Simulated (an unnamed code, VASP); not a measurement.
Rb3Mg in VASP and in the unnamed code

```
Rb Mg
1.0
    -2.51759    7.28253    3.71123
     2.51759   -7.28253    3.71123
     2.51759    7.28253   -3.71123
Rb Mg
3 1
Direct
  0.24052 0.94915 0.29137
  0.90962 0.40962 0.50000
  0.65778 0.94915 0.70863
  0.35876 0.35876 0.00000
```

Alike in both runs: task single point; functional PBE; k mesh 4 × 4 × 4; occupations gaussian, width 0.1 eV; no spin polarisation.

|  | VASP | unnamed code |
| --- | --- | --- |
| version | VASP 6.6.1 | unnamed code |
| potentials or method | VASP PAW PBE potentials, release 64 (Rb_sv, Mg) | scalar-relativistic, plane waves, PAW |
| plane-wave cutoff (eV) | 520 | 420 |
| valence electrons in the cell | 29 | 37 |

|  | VASP | unnamed code | unnamed code less VASP |
| --- | --- | --- | --- |
| gap on the k mesh at the Fermi level (eV) | none | none | - |
| pressure (GPa) | 0.0 | 0.0 | 0.00 |
| largest component of the traceless stress (GPa) | 0.24 | 0.24 | 0.000 |
| rms of the force components (eV/Å) | 0.012 | 0.012 | 0.0000 |

Atom by atom the forces differ by 0.000 eV/Å (rms over components). A gap of «none» marks a metal or a gap that the smearing closes. The two sets of potentials don't hold the same shells in valence.

Caveats: the k mesh is coarse (spacing up to 0.38 Å⁻¹), so the values aren't converged.

Cost of the runs:

- unnamed code: 5.5 s of wall time on 1 thread (processor not recorded), started by `dft run input.yaml --threads 1 --pin off --max-ram 1331MiB --backend cpu --events-out ev --progress --plain --runs-dir out`.

Each run was timed once on a shared host, so it is rough. A run may also have computed things that aren't shown. The unnamed code was a development build. These times show the scale of the cost.
